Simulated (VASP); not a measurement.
# Si3Os with TPSS: from relaxation to properties, part 4 of 4

What structure does Si3Os take at this level, and what are its properties? The cell is invented: other elements were put on sites of a known structure type. It may not be a known or stable phase. Left out of this account: 1 further run (bands with TPSS: it shows nothing beyond the runs told).

VASP 6.6.1, plane waves and PAW; the level of theory is named at each step.

Still holding for the runs below: The k-mesh is coarse for a metal. Spin-orbit coupling is off here; with elements this heavy it splits and shifts levels by tenths of an eV or more.

So far. Step 5 (Band structure (TPSS)): There is no gap at this level. Step 6 (Density of states (TPSS)): The finer mesh and the other smearing move the Fermi level by +0.03 eV from the 8×8×8 run, a small shift, which tests the Fermi level alone. Of the states within 0.3 eV of the Fermi level, the largest shares in the PAW spheres are Os d 33 %, Si s 13 % and Si p 12 %. The rest lies in smaller channels or between the spheres.

**8. Bands along the symmetry lines (HSE06)**

This step: HSE06; plane waves and PAW (Si, Os); invented cell (VASP 6.6.1).

HSE06 mixes in a quarter of exact exchange at short range, at far higher cost; in semiconductors this cures much of the gap error, while metals seldom gain.

INCAR

```
SYSTEM = Si3Os
PREC = Accurate
ENCUT = 400
EDIFF = 1E-06
NELM = 100
ISMEAR = 0
SIGMA = 0.05
LREAL = .FALSE.
ALGO = Normal
LHFCALC = .TRUE.
AEXX = 0.25
GGA = PE
HFSCREEN = 0.2
LASPH = .TRUE.
NBANDS = 16
PRECFOCK = Fast
LORBIT = 11
LWAVE = .FALSE.
LCHARG = .FALSE.
KPAR = 2
```

POSCAR

```
Si3Os
1.0
   -1.9372027446      1.9372027446      3.5048178866
    1.9372027446     -1.9372027446      3.5048178866
    1.9372027446      1.9372027446     -3.5048178866
Si Os
3 1
Direct
    0.5000000000      0.5000000000      0.0000000000
    0.7500000000      0.2500000000      0.5000000000
    0.2500000000      0.7500000000      0.5000000000
    0.0000000000      0.0000000000      0.0000000000
```

KPOINTS

```
Automatic mesh
0
Gamma
5 5 5
0 0 0
```

KPOINTS_OPT

```
Line mode
6
Line-mode
Reciprocal
  0.00000000   0.00000000   0.00000000 GAMMA
  0.00000000   0.00000000   0.50000000 X

  0.00000000   0.00000000   0.50000000 X
 -0.15275282   0.15275282   0.50000000 Y

 -0.15275282   0.15275282   0.50000000 Y
 -0.32637641   0.32637641   0.32637641 S

 -0.32637641   0.32637641   0.32637641 S
  0.00000000   0.00000000   0.00000000 GAMMA

  0.00000000   0.00000000   0.00000000 GAMMA
  0.50000000   0.50000000  -0.50000000 Z

  0.50000000   0.50000000  -0.50000000 Z
  0.32637641   0.67362359  -0.32637641 S1

  0.32637641   0.67362359  -0.32637641 S1
  0.00000000   0.50000000   0.00000000 N

  0.00000000   0.50000000   0.00000000 N
  0.25000000   0.25000000   0.25000000 P

  0.25000000   0.25000000   0.25000000 P
  0.50000000   0.50000000  -0.15275282 Y1

  0.50000000   0.50000000  -0.15275282 Y1
  0.50000000   0.50000000  -0.50000000 Z

  0.00000000   0.00000000   0.50000000 X
  0.25000000   0.25000000   0.25000000 P
```

PAW data sets: Si and Os (PBE family, release 64).

The WAVECAR or CHGCAR of an earlier step is read.

The run is started by

```sh
> mpirun -np 2 vasp_std
```

The program printed:

```text
[banner, memory and clock lines left out]
running    2 mpi-ranks, on    1 nodes
 distrk:  each k-point on    1 cores,    2 groups
 distr:  one band on    1 cores,    1 groups

 POSCAR found type information on POSCAR SiOs
 POSCAR found :  2 types and       4 ions
 LDA part: xc-table for (Slater+PW92), standard interpolation
 found WAVECAR, reading the header
 POSCAR, INCAR and KPOINTS ok, starting setup
 FFT: planning ... GRIDC
 FFT: planning ... GRID_SOFT
 FFT: planning ... GRID
 reading WAVECAR
 the WAVECAR file was read successfully
 initial charge from wavefunction
 entering main loop
       N       E                     dE             d eps       ncg     rms          rms(c)
DAV:   1    -0.305410938984E+02   -0.30541E+02   -0.62322E-01   576   0.545E+00    0.363E+00
DAV:   2    -0.305279142912E+02    0.13180E-01   -0.73046E-02   752   0.279E+00    0.245E+00
DAV:   3    -0.305298499035E+02   -0.19356E-02   -0.75532E-03   696   0.531E-01    0.149E+00
DAV:   4    -0.305286397943E+02    0.12101E-02   -0.28562E-03   784   0.513E-01    0.816E-01
DAV:   5    -0.305286106133E+02    0.29181E-04   -0.39156E-04   720   0.127E-01    0.457E-01
DAV:   6    -0.305285357238E+02    0.74890E-04   -0.11493E-04   736   0.770E-02    0.264E-01
DAV:   7    -0.305285255875E+02    0.10136E-04   -0.24378E-05   720   0.324E-02    0.143E-01
DAV:   8    -0.305285221580E+02    0.34295E-05   -0.80685E-06   752   0.260E-02    0.796E-02
DAV:   9    -0.305285219772E+02    0.18078E-06   -0.12907E-06   432   0.711E-03
   1 F= -.30528522E+02 E0= -.30525609E+02  d E =-.582574E-02
 Start KPOINTS_OPT (optional k-point list driver)
k-point batch [1-18\66]
       N       E                     dE             ncg
DAV:   1     0.335104429617E+04   -0.63384E+04      600
DAV:   2     0.190217807641E+04   -0.14489E+04      744
DAV:   3     0.179634690309E+04   -0.10583E+03      744
DAV:   4     0.179371304120E+04   -0.26339E+01      768
DAV:   5     0.179367034138E+04   -0.42700E-01      728
DAV:   6     0.179366941198E+04   -0.92940E-03      744
DAV:   7     0.179366938514E+04   -0.26845E-04      704
DAV:   8     0.179366938425E+04   -0.88741E-06      584
[...]
k-point batch [55-66\66]
       N       E                     dE             ncg
DAV:   1     0.606721902369E+04   -0.51292E+04      416
DAV:   2     0.509005309509E+04   -0.97717E+03      472
DAV:   3     0.502605234042E+04   -0.64001E+02      520
DAV:   4     0.502428775999E+04   -0.17646E+01      528
DAV:   5     0.502426546063E+04   -0.22299E-01      488
DAV:   6     0.502426510865E+04   -0.35198E-03      480
DAV:   7     0.502426510068E+04   -0.79703E-05      456
DAV:   8     0.502426510045E+04   -0.23257E-06      384
```

Run time: 18 min. Hardware: 2 MPI ranks of Intel Xeon 6975P-C (Granite Rapids), shared host; peak memory 0.57 GiB.

Parts of OUTCAR (step 8):

```text
   k-points           NKPTS =     18   k-points in BZ     NKDIM =    125   number of bands    NBANDS=     16

   NELECT =      20.0000    total number of electrons

  exchange ACFDT corr.  =         0.00000000  see jH, gK, PRB 81, 115126

 E-fermi :  11.1541

 k-point     1 :       0.0000    0.0000    0.0000
  band No.  band energies     occupation
    ...
      6       6.3565      2.00000
      7       7.7127      2.00000
      8       7.7722      2.00000
      9       9.0007      2.00000
     10       9.0007      2.00000
     11      11.4785      0.00000
     12      12.1450      0.00000
     13      14.0190      0.00000
     14      14.0190      0.00000
     15      15.9255      0.00000
    ...

 POSITION                                       TOTAL-FORCE (eV/Angst)
 -----------------------------------------------------------------------------------
      0.00000      0.00000      3.50482         0.000000      0.000000      0.000000
      0.00000      1.93720      1.75241         0.000000      0.000000      0.000000
      1.93720      0.00000      1.75241        -0.000000      0.000000      0.000000
      0.00000      0.00000      0.00000         0.000000     -0.000000     -0.000000
 -----------------------------------------------------------------------------------
    total drift:                                0.000209     -0.000069     -0.000036

  FREE ENERGIE OF THE ION-ELECTRON SYSTEM (eV)
  ---------------------------------------------------
  free  energy   TOTEN  =       -30.5285219772 eV

  energy  without entropy=      -30.5226962323  energy(sigma->0) =      -30.52560910

[... 7 parts as in an earlier step ...]

[... 9 further parts left out ...]
```

Numbers from this step:

```yaml
scf_cycles: 9
free_energy_toten: -30.53 eV
energy_at_zero_smearing: -30.53 eV
fermi_energy: 11.15 eV
```

The electronic bands at the labelled points (eV, zero at the Fermi level; # counts the bands kept):

```tsv
point	#6	#7	#8	#9	#10	#11	#12	#13
Γ	-3.44	-3.38	-2.15	-2.15	0.32	0.99	2.87	2.87
0.60 of the way	-3.69	-2.57	-1.78	-0.49	-0.29	1.12	3.74	4.44
X	-4.90	-2.61	-2.48	0.64	1.98	2.46	2.81	4.79
0.60 of the way	-4.81	-2.60	-2.17	0.82	1.00	3.03	3.65	4.54
Y	-4.64	-2.83	-1.73	0.44	1.28	3.26	4.20	4.60
0.40 of the way	-4.19	-3.02	-1.60	0.01	1.01	3.35	3.66	4.55
S	-3.68	-2.82	-1.57	-0.68	0.25	2.11	4.62	5.14
0.40 of the way	-3.51	-3.01	-1.88	-1.00	0.66	2.10	2.11	3.03
Γ	-3.44	-3.38	-2.15	-2.15	0.32	0.99	2.87	2.87
0.40 of the way	-2.90	-2.38	-2.38	-1.66	-0.98	1.92	2.17	2.17
Z	-3.49	-3.49	-2.93	0.41	2.26	3.91	4.91	4.91
0.40 of the way	-3.57	-3.56	-2.69	0.46	2.35	3.01	3.76	4.89
S1	-3.68	-2.82	-1.57	-0.68	0.25	2.11	4.62	5.14
0.40 of the way	-4.13	-2.96	-1.49	-1.30	0.33	2.25	3.86	5.12
N	-3.99	-2.73	-1.96	-1.54	0.43	3.07	3.43	3.84
0.60 of the way	-3.65	-2.64	-2.03	-0.21	-0.12	2.28	3.31	5.07
P	-3.49	-2.84	-2.48	-0.90	1.09	1.86	1.86	7.50
0.60 of the way	-4.74	-2.55	-2.20	0.61	0.74	2.45	3.04	5.53
Y1	-4.64	-2.83	-1.73	0.44	1.28	3.26	4.20	4.60
0.60 of the way	-3.78	-3.56	-2.21	0.97	1.86	2.16	3.57	4.99
Z	-3.49	-3.49	-2.93	0.41	2.26	3.91	4.91	4.91
jump to X	-4.90	-2.61	-2.48	0.64	1.98	2.46	2.81	4.79
0.60 of the way	-4.60	-2.65	-2.48	-0.03	1.27	1.88	2.12	6.55
P	-3.49	-2.84	-2.48	-0.90	1.09	1.86	1.86	7.50
```

Of the projections kept (Si, Os), the largest for each band there; the rest of the weight can lie on other orbitals:

```tsv
point	#6	#7	#8	#9	#10	#11	#12	#13
Γ	Os 1.00	Si 1.00	Si 0.74	Si 0.74	Os 0.65	Si 0.63	Os 0.78	Os 0.78
X	Os 0.82	Os 1.00	Os 0.97	Os 0.87	Os 0.84	Si 0.58	Si 0.89	Os 0.57
Y	Os 0.84	Os 0.93	Os 0.95	Os 0.72	Os 0.72	Si 0.92	Si 0.59	Os 0.60
S	Os 0.85	Os 0.89	Os 0.77	Si 0.56	Si 0.90	Si 0.58	Os 0.56	Os 0.57
Γ	Os 1.00	Si 1.00	Si 0.74	Si 0.74	Os 0.65	Si 0.63	Os 0.78	Os 0.78
Z	Os 0.96	Os 0.96	Os 1.00	Os 0.78	Os 0.62	Si 1.00	Si 1.00	Si 1.00
```

There is no gap at this level.

Of the bands kept, 2 cross the Fermi level on this path.

**9. Summary of results**

```json
{"relaxed volume": "13.15 Å³/atom", "relaxed conventional cell a, b, c": "3.874, 3.874, 7.010 Å", "space group after relaxing, within 0.02 Å": "I4/mmm (No. 139)", "band gap": "none, a metal", "DOS at the Fermi level": "2.22 states/eV/cell", "band gap (HSE06)": "none, a metal"}
```

In words: With TPSS, Si3Os relaxes to 13.15 Å³/atom in space group I4/mmm (held by the symmetry of the run) and comes out as a metal. Band structure (TPSS): Of the bands kept, 2 cross the Fermi level on this path. Bands along the symmetry lines (HSE06): Of the bands kept, 2 cross the Fermi level on this path. The other levels ran on the cell relaxed with TPSS, and without spin-orbit coupling unless named. Spin-orbit coupling is left out, and with elements this heavy it would split and shift bands near the Fermi level. No search among competing phases was made. All values are for a static lattice at zero temperature.

[Lines on the potential files, build, host, timing and source positions are cut from VASP's logs without a mark.]

[Logs are printed without paths, hosts, clocks, repeated set-up lines and the standing remarks that a program may print on its own settings, such as how far it seeks lower states.]

[Hosts, paths, dates, database ids (printed as entryN), source tags and the programs' standing remarks are cut or masked in the printed files.]

[A measured line is paired with the nearest computed mode of its activity, which favours agreement.]

[In band tables of VASP the shares of atoms and orbitals are scaled to a sum of 1 inside the atoms' spheres.]
